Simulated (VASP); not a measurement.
# Settings for TiPt₃: band structure

TiPt₃, Pm-3m (no. 221), 4 atoms in the cell. PBE, spin-orbit coupling; PAW potentials Pt, Ti_sv (PBE set). VASP 6.6.1.

Wanted: band energies at the path's corners within 0.02 eV.

What the run is for: bands; Accuracy asked: standard; Route: KPOINTS_OPT.

Band energies at the path's corners: counted from the Fermi level of the mesh, whose own shifts they hold.

POSCAR:
```
TiPt3
1.0
    3.8970000000      0.0000000000      0.0000000000
    0.0000000000      3.8970000000      0.0000000000
    0.0000000000      0.0000000000      3.8970000000
Pt Ti
3 1
Direct
    0.5000000000      0.5000000000      0.0000000000
    0.5000000000      0.0000000000      0.5000000000
    0.0000000000      0.5000000000      0.5000000000
    0.0000000000      0.0000000000      0.0000000000
```

The series start from Plane-wave cutoff (eV): 320; Smearing width (eV): 0.07; k-point mesh: 8 × 8 × 8; Electronic threshold (eV): 1e-6; Precision mode (PREC): Accurate; Aspherical gradient terms in the spheres (LASPH): yes. Each series keeps the choices made before it, and each single choice may use up half of a tolerance.

## Plane-wave cutoff (eV)

| Plane-wave cutoff (eV) | Band energies at the path's corners, largest deviation (eV) | Time (s) |
|---|---|---|
| 220 | 0.049 | 55 |
| 280 | 0.011 | 132 |
| 320 | 0.007 | 121 |
| 360 | 0.003 | 119 |
| 440 | 0.001 | 191 |
| 550 (reference) | 0.000 | 231 |

## Smearing width (eV)

| Smearing width (eV) | Band energies at the path's corners, largest deviation (eV) | Time (s) |
|---|---|---|
| 0.3 | 0.110 | 96 |
| 0.2 | 0.051 | 137 |
| 0.15 | 0.025 | 105 |
| 0.1 | 0.005 | 129 |
| 0.07 | 0.002 | 121 |
| 0.04 (reference) | 0.000 | 108 |

These runs use the 8 × 8 × 8 mesh.

## k-point mesh

| k-point mesh | Band energies at the path's corners, largest deviation (eV) | Time (s) |
|---|---|---|
| 3 × 3 × 3 | 0.173 | 62 |
| 4 × 4 × 4 | 0.025 | 85 |
| 5 × 5 × 5 | 0.045 | 71 |
| 6 × 6 × 6 | 0.059 | 73 |
| 8 × 8 × 8 | 0.026 | 129 |
| 9 × 9 × 9 | 0.024 | 90 |
| 11 × 11 × 11 (reference) | 0.000 | 104 |

## Electronic threshold (eV)

| Electronic threshold (eV) | Band energies at the path's corners, largest deviation (eV) | Time (s) |
|---|---|---|
| 0.001 | 0.009 | 78 |
| 0.0001 | 0.001 | 95 |
| 1e-5 | 0.001 | 91 |
| 1e-6 | 0.000 | 104 |
| 1e-7 (reference) | 0.000 | 100 |

## Precision mode (PREC)

| Precision mode (PREC) | Band energies at the path's corners, largest deviation (eV) | Time (s) |
|---|---|---|
| SingleN | 0.002 | 46 |
| Normal | 0.000 | 50 |
| Accurate (reference) | 0.000 | 78 |

## Aspherical gradient terms in the spheres (LASPH)

| Aspherical gradient terms in the spheres (LASPH) | Band energies at the path's corners, largest deviation (eV) | Time (s) |
|---|---|---|
| yes | 0.000 | 46 |
| no | 0.004 | 55 |

## Question

The rows run from the loosest to the tightest (no order: aspherical gradient terms in the spheres). For each series: choose the loosest value from which every tighter one stays within half of the tolerance; where there is no order, keep the first row unless others stay within half of the tolerance and take at least 30 % less time, and then take the fastest.

## Answer

- Plane-wave cutoff (eV): 320
- Smearing width (eV): 0.1
- k-point mesh: 11 × 11 × 11, the tightest run, since the next looser one is off by more than half of the tolerance (convergence isn't shown beyond it)
- Electronic threshold (eV): 0.001
- Precision mode (PREC): SingleN
- Aspherical gradient terms in the spheres (LASPH): yes

## All choices together

| Input | Band energies at the path's corners, largest deviation (eV) | Time (s) |
|---|---|---|
| the program's defaults (naive) | 0.023 | 26 |
| chosen settings | 0.012 | 46 |
| reference settings throughout | 0.000 | 240 |

The chosen settings stay within the tolerance of the reference run, but the reference itself isn't shown to be converged in: k-point mesh.

## The input

INCAR:
```
GGA = PE ; LSORBIT = T
MAGMOM = 0 0 0 0 0 0 0 0 0 0 0 0 ; LORBIT = 11
ISMEAR = 0 ; SIGMA = 0.1
LWAVE = F ; LCHARG = F
NBANDS = 70 ; PREC = SingleN
LASPH = T ; LREAL = F
ALGO = Normal ; EDIFF = 0.001
NELM = 200 ; GGA_COMPAT = F
ENCUT = 320 ; LMAXMIX = 4
KPAR = 4
```

KPOINTS:
```
Automatic mesh
0
Gamma
  11 11 11
  0 0 0
```

KPOINTS_OPT:
```
path GXMGRX,MR
12
line-mode
reciprocal
 0.0000000000  0.0000000000  0.0000000000  G
 0.0000000000  0.5000000000  0.0000000000  X

 0.0000000000  0.5000000000  0.0000000000  X
 0.5000000000  0.5000000000  0.0000000000  M

 0.5000000000  0.5000000000  0.0000000000  M
 0.0000000000  0.0000000000  0.0000000000  G

 0.0000000000  0.0000000000  0.0000000000  G
 0.5000000000  0.5000000000  0.5000000000  R

 0.5000000000  0.5000000000  0.5000000000  R
 0.0000000000  0.5000000000  0.0000000000  X

 0.5000000000  0.5000000000  0.0000000000  M
 0.5000000000  0.5000000000  0.5000000000  R
```

Commands:
```
cat potpaw_PBE.64/Pt/POTCAR potpaw_PBE.64/Ti_sv/POTCAR > POTCAR
mpirun -np 4 vasp_ncl > vasp.out
```

The chosen input took VASP 6.6.1 46 s on 4 cores (AMD EPYC 7R43 (Zen 3)), a shared host.

## An input that fails: fixed density asked without a density file (and a path of k points in place of the mesh)

VASP's message: ERROR: charge density could not be read from file CHGCAR for ICHARG>10.

Changes against the starting input:
```
- NELM = 200
+ NELM = 81
+ ICHARG = 11
```
